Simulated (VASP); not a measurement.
**EuCd2Sb2: magnetic orders**

Is EuCd2Sb2 a ferromagnet or an antiferromagnet at this level? The start is a computed cell from the Materials Project.

Calculated with VASP 6.6.1; PBE, DFT+U (Eu f 6 eV), spin-polarised, from parallel moments; plane waves and PAW (Eu, Cd, Sb), in the first sound run; inputs show where later runs differ.

## 1. Set-up

Symmetry: P-3m1, No. 164, trigonal system. Conventional cell: a = 4.744 Å, b = 4.744 Å, c = 7.705 Å, α = 90.00°, β = 90.00°, γ = 120.00°. Eu has 6 Sb at 3.33 Å nearest. Cd has 4 Sb at 2.89 to 3.00 Å nearest. Sb has 4 Cd at 2.89 to 3.00 Å and 3 Eu at 3.33 Å nearest. Farther neighbours are not listed.

Structure file:

```xyz
5
Lattice="4.7439 0.0000 0.0000 -2.3720 4.1084 0.0000 0.0000 0.0000 7.7045" Properties=species:S:1:pos:R:3 pbc="T T T"
Eu    0.0000    0.0000    0.0000
Cd    2.3720    1.3695    2.8145
Cd    0.0000    2.7389    4.8900
Sb    2.3720    1.3695    5.8124
Sb    0.0000    2.7389    1.8921
```

## 2. Magnetic order, 5 atoms, start order ferro

Each run starts from other signs of the moments at the same geometry and cutoff; gentle mixing helps it keep them. Any wave vector in a name is a fraction of the reciprocal vectors of the first cell as typed.

INCAR

```
SYSTEM = EuCd2Sb2
PREC = Accurate
ENCUT = 420
EDIFF = 1E-06
NELM = 150
ISMEAR = -1
SIGMA = 0.15
LREAL = .FALSE.
ALGO = Normal
GGA = PE
NBANDS = 33
ISPIN = 2
MAGMOM = 7 0 0 0 0
LDAU = .TRUE.
LDAUTYPE = 2
LDAUL = 3 -1 -1
LDAUU = 6 0 0
LDAUJ = 0 0 0
LDAUPRINT = 1
LASPH = .TRUE.
LMAXMIX = 6
AMIX = 0.2
BMIX = 1E-04
AMIX_MAG = 0.8
BMIX_MAG = 1E-04
LORBIT = 11
LWAVE = .FALSE.
LCHARG = .TRUE.
KPAR = 4
```

POSCAR

```
EuCd2Sb2
1.0
    4.7439215846      0.0000000000      0.0000000000
   -2.3719607923      4.1083566058      0.0000000000
    0.0000000000      0.0000000000      7.7045181700
Eu Cd Sb
1 2 2
Direct
    0.0000000000      0.0000000000      0.0000000000
    0.6666666700      0.3333333300      0.3653041900
    0.3333333300      0.6666666700      0.6346958100
    0.6666666700      0.3333333300      0.7544120900
    0.3333333300      0.6666666700      0.2455879100
```

KPOINTS

```
Automatic mesh
0
Gamma
8 8 6
0 0 0
```

The projector-augmented-wave data sets are Eu, Cd and Sb (PBE family, release 64).

Launch:

```
$ mpirun -np 4 vasp_std
```

What it wrote:

```text
[banner, memory and clock lines left out]
running    4 mpi-ranks, on    1 nodes
 distrk:  each k-point on    1 cores,    4 groups
 distr:  one band on    1 cores,    1 groups

 POSCAR found type information on POSCAR EuCdSb
 POSCAR found :  3 types and       5 ions
 LDA part: xc-table for (Slater+PW92), standard interpolation
 POSCAR, INCAR and KPOINTS ok, starting setup
 FFT: planning ... GRIDC
 FFT: planning ... GRID_SOFT
 FFT: planning ... GRID
 WAVECAR not read
 entering main loop
       N       E                     dE             d eps       ncg     rms          rms(c)
DAV:   1     0.352373859224E+03    0.35237E+03   -0.18681E+04  9049   0.391E+03
DAV:   2     0.333789350931E+02   -0.31899E+03   -0.28660E+03  9522   0.507E+02
DAV:   3    -0.134783272094E+02   -0.46857E+02   -0.45946E+02  9047   0.153E+02
DAV:   4    -0.177598975674E+02   -0.42816E+01   -0.42615E+01 12061   0.371E+01
DAV:   5    -0.180476820071E+02   -0.28778E+00   -0.28729E+00 12106   0.102E+01    0.325E+01
DAV:   6    -0.230407164255E+02   -0.49930E+01   -0.45994E+00 10552   0.182E+01    0.162E+01
DAV:   7    -0.230686639959E+02   -0.27948E-01   -0.18819E+00 10732   0.281E+01    0.118E+01
DAV:   8    -0.230589977864E+02    0.96662E-02   -0.37112E-01 11719   0.995E+00    0.981E+00
DAV:   9    -0.230647744213E+02   -0.57766E-02   -0.55784E-02 11615   0.267E+00    0.619E+00
DAV:  10    -0.230698490720E+02   -0.50747E-02   -0.66451E-02 10472   0.424E+00    0.412E+00
DAV:  11    -0.230732839092E+02   -0.34348E-02   -0.11186E-02 10032   0.149E+00    0.105E+00
DAV:  12    -0.230721069377E+02    0.11770E-02   -0.48226E-03 11328   0.124E+00    0.644E-01
DAV:  13    -0.230719145610E+02    0.19238E-03   -0.13230E-03  9006   0.192E-01    0.280E-01
DAV:  14    -0.230718817174E+02    0.32844E-04   -0.38887E-04 11464   0.163E-01    0.322E-01
DAV:  15    -0.230718830332E+02   -0.13158E-05   -0.10303E-04 10384   0.164E-01    0.122E-01
DAV:  16    -0.230718832854E+02   -0.25221E-06   -0.23271E-05 10544   0.489E-02    0.108E-01
DAV:  17    -0.230718828956E+02    0.38976E-06   -0.44915E-06  7384   0.126E-02
   1 F= -.23071883E+02 E0= -.23057555E+02  d E =-.286555E-01  mag=     6.9958
```

It took 2.5 min on 4 MPI ranks of Intel Xeon Platinum 8375C at 2.90GHz (Ice Lake), shared host; peak memory 1.9 GiB.

Lines that name or quote the potential files are left out of all logs, and their timing lines are given in words.

From OUTCAR (step 2):

```text
ion  position               nearest neighbor table
   1  0.000  0.000  0.000-   4 3.33   5 3.33   5 3.33   4 3.33   4 3.33   5 3.33
   2  0.667  0.333  0.365-   5 2.89   5 2.89   5 2.89   4 3.00   3 3.44   3 3.44   3 3.44
   3  0.333  0.667  0.635-   4 2.89   4 2.89   4 2.89   5 3.00   2 3.44   2 3.44   2 3.44
   4  0.667  0.333  0.754-   3 2.89   3 2.89   3 2.89   2 3.00   1 3.33   1 3.33   1 3.33
   5  0.333  0.667  0.246-   2 2.89   2 2.89   2 2.89   3 3.00   1 3.33   1 3.33   1 3.33

  LATTYP: Found a hexagonal cell.
 ALAT       =     4.7439215846
 C/A-ratio  =     1.6240821086

 Subroutine GETGRP returns: Found 12 space group operations
 (whereof 12 operations were pure point group operations)

The static configuration has the point symmetry D_3d.

 Found     50 irreducible k-points:

   k-points           NKPTS =     50   k-points in BZ     NKDIM =     50   number of bands    NBANDS=     33

   dimension x,y,z NGX =    32 NGY =   32 NGZ =   54
   dimension x,y,z NGXF=    64 NGYF=   64 NGZF=  108

   ENCUT  =  420.0 eV  30.87 Ry    5.56 a.u.   7.93  7.93 12.87*2*pi/ulx,y,z

   NELECT =      51.0000    total number of electrons

 k-points in reciprocal lattice and weights: Automatic mesh
   0.00000000  0.00000000  0.00000000       0.003
   0.12500000  0.00000000  0.00000000       0.016
   0.25000000  0.00000000  0.00000000       0.016
   0.37500000  0.00000000  0.00000000       0.016
   0.50000000  0.00000000  0.00000000       0.008
   0.12500000  0.12500000  0.00000000       0.016
   0.25000000  0.12500000  0.00000000       0.031
   0.37500000  0.12500000  0.00000000       0.031
   0.25000000  0.25000000  0.00000000       0.016
[...]
0.25000000  0.25000000  0.50000000       0.016
   0.37500000  0.25000000  0.50000000       0.016

atom =   1  type =  1  l = 3

 onsite density matrix

spin component  1

  0.9760 -0.0000 -0.0000 -0.0018 -0.0000  0.0000 -0.0000
 -0.0000  0.9761  0.0000 -0.0000  0.0017  0.0000 -0.0000
 -0.0000  0.0000  0.9769 -0.0000  0.0000  0.0017  0.0000
 -0.0018 -0.0000 -0.0000  0.9782 -0.0000 -0.0000 -0.0000
 -0.0000  0.0017  0.0000 -0.0000  0.9769 -0.0000 -0.0000
  0.0000  0.0000  0.0017 -0.0000 -0.0000  0.9761  0.0000
 -0.0000 -0.0000  0.0000 -0.0000 -0.0000  0.0000  0.9786

spin component  2

  0.0009 -0.0000 -0.0000  0.0007 -0.0000 -0.0000 -0.0000
 -0.0000  0.0014 -0.0000 -0.0000 -0.0002 -0.0000  0.0000
 -0.0000 -0.0000  0.0006 -0.0000 -0.0000 -0.0002  0.0000
  0.0007 -0.0000 -0.0000  0.0007  0.0000 -0.0000  0.0000
 -0.0000 -0.0002 -0.0000  0.0000  0.0006  0.0000 -0.0000
 -0.0000 -0.0000 -0.0002 -0.0000  0.0000  0.0014  0.0000
 -0.0000  0.0000  0.0000  0.0000 -0.0000  0.0000  0.0005

 occupancies and eigenvectors

  o =  0.0001  v =  0.0000  0.0000  0.0000  0.0000  0.0000  0.0000  0.0000 -0.6503 -0.0000 -0.0000  0.7597 -0.0000  0.0000 -0.0000      0.0000  0.0000  0.0000  0.0000  0.0000  0.0000  0.0000  0.0000  0.0000  0.0000  0.0000  0.0000  0.0000  0.0000
  o =  0.0005  v =  0.0000  0.0000  0.0000  0.0000  0.0000  0.0000  0.0000 -0.0000  0.0000 -0.0000  0.0000  0.0000 -0.0000  1.0000      0.0000  0.0000  0.0000  0.0000  0.0000  0.0000  0.0000  0.0000  0.0000  0.0000  0.0000  0.0000  0.0000  0.0000
  o =  0.0006  v =  0.0000  0.0000  0.0000  0.0000  0.0000  0.0000  0.0000 -0.0000 -0.0003 -0.9730 -0.0000 -0.0014 -0.2308  0.0000      0.0000  0.0000  0.0000  0.0000  0.0000  0.0000  0.0000  0.0000  0.0000  0.0000  0.0000  0.0000  0.0000  0.0000
  o =  0.0006  v =  0.0000  0.0000  0.0000  0.0000  0.0000  0.0000  0.0000 -0.0000  0.2308 -0.0014 -0.0000  0.9730 -0.0003 -0.0000      0.0000  0.0000  0.0000  0.0000  0.0000  0.0000  0.0000  0.0000  0.0000  0.0000  0.0000  0.0000  0.0000  0.0000
  o =  0.0014  v =  0.0000  0.0000  0.0000  0.0000  0.0000  0.0000  0.0000 -0.0000 -0.0147  0.2308 -0.0000  0.0035 -0.9729 -0.0000      0.0000  0.0000  0.0000  0.0000  0.0000  0.0000  0.0000  0.0000  0.0000  0.0000  0.0000  0.0000  0.0000  0.0000
  o =  0.0014  v =  0.0000  0.0000  0.0000  0.0000  0.0000  0.0000  0.0000 -0.0000  0.9729  0.0035 -0.0000 -0.2308 -0.0147  0.0000      0.0000  0.0000  0.0000  0.0000  0.0000  0.0000  0.0000  0.0000  0.0000  0.0000  0.0000  0.0000  0.0000  0.0000
  o =  0.0015  v =  0.0000  0.0000  0.0000  0.0000  0.0000  0.0000  0.0000  0.7597 -0.0000  0.0000  0.6503  0.0000 -0.0000  0.0000      0.0000  0.0000  0.0000  0.0000  0.0000  0.0000  0.0000  0.0000  0.0000  0.0000  0.0000  0.0000  0.0000  0.0000
  o =  0.9748  v = -0.0000 -0.0000  0.6159 -0.0000  0.0000 -0.7879  0.0000  0.0000  0.0000  0.0000  0.0000  0.0000  0.0000  0.0000      0.0000  0.0000  0.0000  0.0000  0.0000  0.0000  0.0000  0.0000  0.0000  0.0000  0.0000  0.0000  0.0000  0.0000
  o =  0.9748  v =  0.0000  0.7879  0.0000  0.0000 -0.6159 -0.0000 -0.0000  0.0000  0.0000  0.0000  0.0000  0.0000  0.0000  0.0000      0.0000  0.0000  0.0000  0.0000  0.0000  0.0000  0.0000  0.0000  0.0000  0.0000  0.0000  0.0000  0.0000  0.0000
  o =  0.9750  v =  0.8715 -0.0000  0.0000  0.4903  0.0000 -0.0000  0.0000  0.0000  0.0000  0.0000  0.0000  0.0000  0.0000  0.0000      0.0000  0.0000  0.0000  0.0000  0.0000  0.0000  0.0000  0.0000  0.0000  0.0000  0.0000  0.0000  0.0000  0.0000
  o =  0.9782  v = -0.0000 -0.0000  0.7879  0.0000 -0.0000  0.6159 -0.0000  0.0000  0.0000  0.0000  0.0000  0.0000  0.0000  0.0000      0.0000  0.0000  0.0000  0.0000  0.0000  0.0000  0.0000  0.0000  0.0000  0.0000  0.0000  0.0000  0.0000  0.0000
  o =  0.9782  v =  0.0000 -0.6159 -0.0000 -0.0000 -0.7879 -0.0000 -0.0000  0.0000  0.0000  0.0000  0.0000  0.0000  0.0000  0.0000      0.0000  0.0000  0.0000  0.0000  0.0000  0.0000  0.0000  0.0000  0.0000  0.0000  0.0000  0.0000  0.0000  0.0000
  o =  0.9786  v = -0.0000 -0.0000  0.0000  0.0000 -0.0000  0.0000  1.0000  0.0000  0.0000  0.0000  0.0000  0.0000  0.0000  0.0000      0.0000  0.0000  0.0000  0.0000  0.0000  0.0000  0.0000  0.0000  0.0000  0.0000  0.0000  0.0000  0.0000  0.0000
  o =  0.9792  v =  0.4903  0.0000  0.0000 -0.8715  0.0000  0.0000  0.0000  0.0000  0.0000  0.0000  0.0000  0.0000  0.0000  0.0000      0.0000  0.0000  0.0000  0.0000  0.0000  0.0000  0.0000  0.0000  0.0000  0.0000  0.0000  0.0000  0.0000  0.0000

 average (electrostatic) potential at core
       1 -37.4229       2 -38.3024       3 -38.3024       4 -88.3474       5 -88.3474

 E-fermi :   4.0269

 spin component 1
 k-point     1 :       0.0000    0.0000    0.0000
  band No.  band energies     occupation
    ...
     23       2.3894      0.99998
     24       2.4222      0.99998
     25       2.4642      0.99997
     26       2.4642      0.99997
     27       3.8150      0.80425
     28       4.0890      0.39804
     29       4.0890      0.39804
     30       4.2652      0.16959
     31       4.4809      0.04625
     32       5.5591      0.00004
    ...

 k-point     2 :       0.1250    0.0000    0.0000
  band No.  band energies     occupation
    ...
     25       2.3988      0.99998
     26       2.5088      0.99996
     27       2.9222      0.99937
     28       3.6992      0.89887
     29       3.8296      0.78847
     30       4.5962      0.02199
     31       5.1297      0.00064
     32       5.7340      0.00001
     33       6.3183      0.00000

 k-point     3 :       0.2500    0.0000    0.0000
  band No.  band energies     occupation
    ...
     25       2.3958      0.99998
     26       2.4715      0.99997
     27       2.5194      0.99996
     28       3.1043      0.99787
     29       3.1164      0.99770
     30       4.7732      0.00686
     31       5.4987      0.00005
     32       6.2825      0.00000
     33       6.6280      0.00000

 k-point     4 :       0.3750    0.0000    0.0000
  band No.  band energies     occupation
    ...
     25       2.3962      0.99998
     26       2.4110      0.99998
     27       2.5079      0.99996
     28       2.5458      0.99995
     29       2.7003      0.99986
     30       4.3821      0.08566
     31       5.8804      0.00000
     32       6.4015      0.00000
     33       7.0996      0.00000

 k-point     5 :       0.5000    0.0000    0.0000
  band No.  band energies     occupation
    ...
     25       2.3980      0.99998
     26       2.4051      0.99998
     27       2.4472      0.99997
     28       2.4538      0.99997
     29       2.5594      0.99994
     30       4.2024      0.23690
     31       6.1102      0.00000
     32       6.1146      0.00000
     33       7.5232      0.00000

 k-point     6 :       0.1250    0.1250    0.0000
  band No.  band energies     occupation
    ...
     25       2.3997      0.99998
     26       2.4704      0.99997
     27       2.5391      0.99995
     28       2.9612      0.99918
     29       3.6019      0.94446
     30       5.1449      0.00058
     31       5.4517      0.00007
     32       5.8791      0.00000
     33       6.4341      0.00000

  Total        1.0596670      1.0596670      0.8855567      0.0000000      0.0000000      0.0000000
  in kB       11.3065178     11.3065178      9.4487822      0.0000000      0.0000000      0.0000000
  external PRESSURE =      10.6872726 kB  Pullay stress =       0.0000000 kB

  energy-cutoff  :      420.00
  volume of cell :      150.16
      direct lattice vectors                 reciprocal lattice vectors
     4.743921585  0.000000000  0.000000000     0.210796064  0.121703165  0.000000000
    -2.371960792  4.108356606  0.000000000     0.000000000  0.243406329  0.000000000
     0.000000000  0.000000000  7.704518170     0.000000000  0.000000000  0.129793970

 POSITION                                       TOTAL-FORCE (eV/Angst)
 -----------------------------------------------------------------------------------
      0.00000      0.00000      0.00000        -0.000000      0.000000      0.000000
      2.37196      1.36945      2.81449        -0.000000     -0.000000      0.014944
     -0.00000      2.73890      4.89003         0.000000      0.000000     -0.014944
      2.37196      1.36945      5.81238         0.000000      0.000000      0.036129
     -0.00000      2.73890      1.89214         0.000000     -0.000000     -0.036129
 -----------------------------------------------------------------------------------
    total drift:                               -0.000000     -0.000000     -0.000000

  FREE ENERGIE OF THE ION-ELECTRON SYSTEM (eV)
  ---------------------------------------------------
  free  energy   TOTEN  =       -23.0718828956 eV

  energy  without entropy=      -23.0432273474  energy(sigma->0) =      -23.05755512

 total charge
# of ion       s       p       d       f       tot
--------------------------------------------------
    1        2.031   5.762   0.249   6.837  14.880
    2        0.481   0.302   9.512   0.000  10.294
    3        0.481   0.302   9.512   0.000  10.294
    4        1.128   1.359   0.015   0.000   2.502
    5        1.128   1.359   0.015   0.000   2.502
--------------------------------------------------
tot          5.248   9.083  19.303   6.837  40.471

 magnetization (x)
# of ion       s       p       d       f       tot
--------------------------------------------------
    1       -0.014  -0.117   0.050   6.826   6.745
    2       -0.002  -0.004  -0.001   0.000  -0.006
    3       -0.002  -0.004  -0.001   0.000  -0.006
    4       -0.004  -0.019   0.001   0.000  -0.022
    5       -0.004  -0.019   0.001   0.000  -0.022
--------------------------------------------------
tot         -0.025  -0.164   0.051   6.826   6.688

[... 6 further parts left out ...]
```

The cell holds one magnetic atom, so no antiferromagnetic order fits into it.

Numbers from this step:

| Property | Result |
| --- | --- |
| electronic cycles | 17 |
| electrons | 51 |
| free energy (TOTEN) | -23.07 eV |
| energy at zero smearing | -23.06 eV |
| Fermi energy | 4.027 eV |
| moment of the cell, from the last line of the log | 6.996 μB |
| metallic | yes |

Spin moment in the PAW sphere by atom:

| atom | spin moment in the PAW sphere (μB) |
| --- | --- |
| Eu1 | 6.75 |
| Cd2 | -0.01 |
| Cd3 | -0.01 |
| Sb4 | -0.02 |
| Sb5 | -0.02 |

Spin density in the ac plane at fractional y = 0.333, with atoms of Cd and Sb within 0.2 Å of it.

Values in units of 1e-2 e/Å³, 22 rows by 14 columns, each cell a mean:
```
 0.9  1.2  1.4  1.2  0.9  0.5  0.3  0.1 -0.1 -0.1 -0.1  0.1  0.2  0.4
 0.6  0.8  0.9  0.8  0.6  0.4  0.2 -0.1 -0.3 -0.4 -0.4 -0.1  0.1  0.4
 0.4  0.5  0.6  0.5  0.4  0.3  0.0 -0.3 -0.6 -0.7 -0.6 -0.4 -0.1  0.2
 0.2  0.3  0.3  0.3  0.2  0.1 -0.1 -0.4 -0.4 -0.3 -0.4 -0.4 -0.2  0.0
 0.1  0.1  0.2  0.1  0.1 -0.1 -0.2 -0.3  0.0  0.3  0.1 -0.3 -0.3 -0.1
-0.1  0.0  0.0  0.0  0.0 -0.2 -0.3 -0.3  0.1  0.3  0.2 -0.2 -0.3 -0.2
-0.1  0.0  0.0  0.0 -0.1 -0.2 -0.3 -0.2 -0.1  0.0 -0.1 -0.2 -0.3 -0.2
-0.1 -0.1  0.0 -0.1 -0.1 -0.2 -0.2 -0.2 -0.2 -0.1 -0.2 -0.2 -0.2 -0.2
-0.1 -0.1  0.0  0.0 -0.1 -0.1 -0.2 -0.2 -0.1 -0.1 -0.1 -0.2 -0.2 -0.1
 0.0  0.0  0.0  0.0  0.0 -0.1 -0.1 -0.1 -0.1 -0.1 -0.1 -0.1 -0.1 -0.1
 0.0  0.0  0.0  0.0  0.0  0.0  0.0  0.0  0.0  0.0  0.0  0.0  0.0  0.0
 0.0  0.0  0.0  0.0  0.0  0.0  0.0  0.0  0.0  0.0  0.0  0.0  0.0  0.0
-0.1 -0.1 -0.1 -0.1 -0.1 -0.1 -0.1  0.0 -0.1 -0.1 -0.1  0.0  0.0 -0.1
-0.1 -0.1 -0.1 -0.1 -0.1 -0.1 -0.1  0.0  0.0  0.0  0.0  0.0 -0.1 -0.1
-0.1 -0.1 -0.1 -0.1 -0.1 -0.1 -0.1 -0.1  0.0  0.1  0.0 -0.1 -0.1 -0.1
-0.1 -0.1  0.0 -0.1 -0.1 -0.1 -0.1 -0.1 -0.1 -0.1 -0.1 -0.1 -0.1 -0.1
 0.0  0.0  0.1  0.1  0.0  0.0 -0.1 -0.1 -0.1 -0.2 -0.2 -0.1 -0.1 -0.1
 0.1  0.2  0.3  0.2  0.2  0.1  0.0  0.0 -0.1 -0.1 -0.1  0.0  0.0  0.1
 0.3  0.5  0.6  0.5  0.3  0.2  0.1  0.1  0.0  0.0  0.0  0.1  0.1  0.2
 0.5  0.8  0.9  0.8  0.6  0.4  0.2  0.1  0.1  0.1  0.1  0.1  0.2  0.3
 0.8  1.2  1.4  1.2  0.8  0.5  0.3  0.2  0.1  0.1  0.1  0.2  0.3  0.4
 1.0  1.3  1.6  1.4  0.9  0.6  0.3  0.2  0.1  0.0  0.1  0.1  0.3  0.4
```
Columns run along a (4.7 Å), rows up along c (7.7 Å). Atoms in or near the plane, at fractional coordinates: Cd at (0.67, 0.37), Sb at (0.67, 0.75).

Valence density in the ac plane at fractional y = 0.333, with atoms of Cd and Sb within 0.2 Å of it. It is the smooth field of the valence electrons, not physical close to the nuclei.

Ten steps, logarithmic in the rise over the least value, from '0' (-0.3 e/Å³) to '9' (8.9 e/Å³), each cell a mean:
```
33333333333333
33333333344333
33333334444433
33333344444443
33333344302444
33333344302444
33333344433443
33333334444443
33333333444333
33333333343333
33333333444333
33333334666433
33333346888643
33333347999753
33333346898743
33333345677543
33333334454433
33333333333333
33333333333333
33333333333333
33333333333333
33333333333333
```
Columns run along a (4.7 Å), rows up along c (7.7 Å). Atoms in or near the plane, at fractional coordinates: Cd at (0.67, 0.37), Sb at (0.67, 0.75).

The largest moment at the end is 6.75 μB, and the moments of the cell sum to 7.00 μB.

[end of part 1 of 3]

[Lines on the potential files, build, host, timing and source positions are cut from VASP's logs without a mark.]

[Logs are printed without paths, hosts, clocks, repeated set-up lines and the standing remarks that a program may print on its own settings, such as how far it seeks lower states.]

[Hosts, paths, dates, database ids (printed as entryN), source tags and the programs' standing remarks are cut or masked in the printed files.]

[Runs that stopped without an error message from VASP are left out.]

[In band tables of VASP the shares of atoms and orbitals are scaled to a sum of 1 inside the atoms' spheres.]
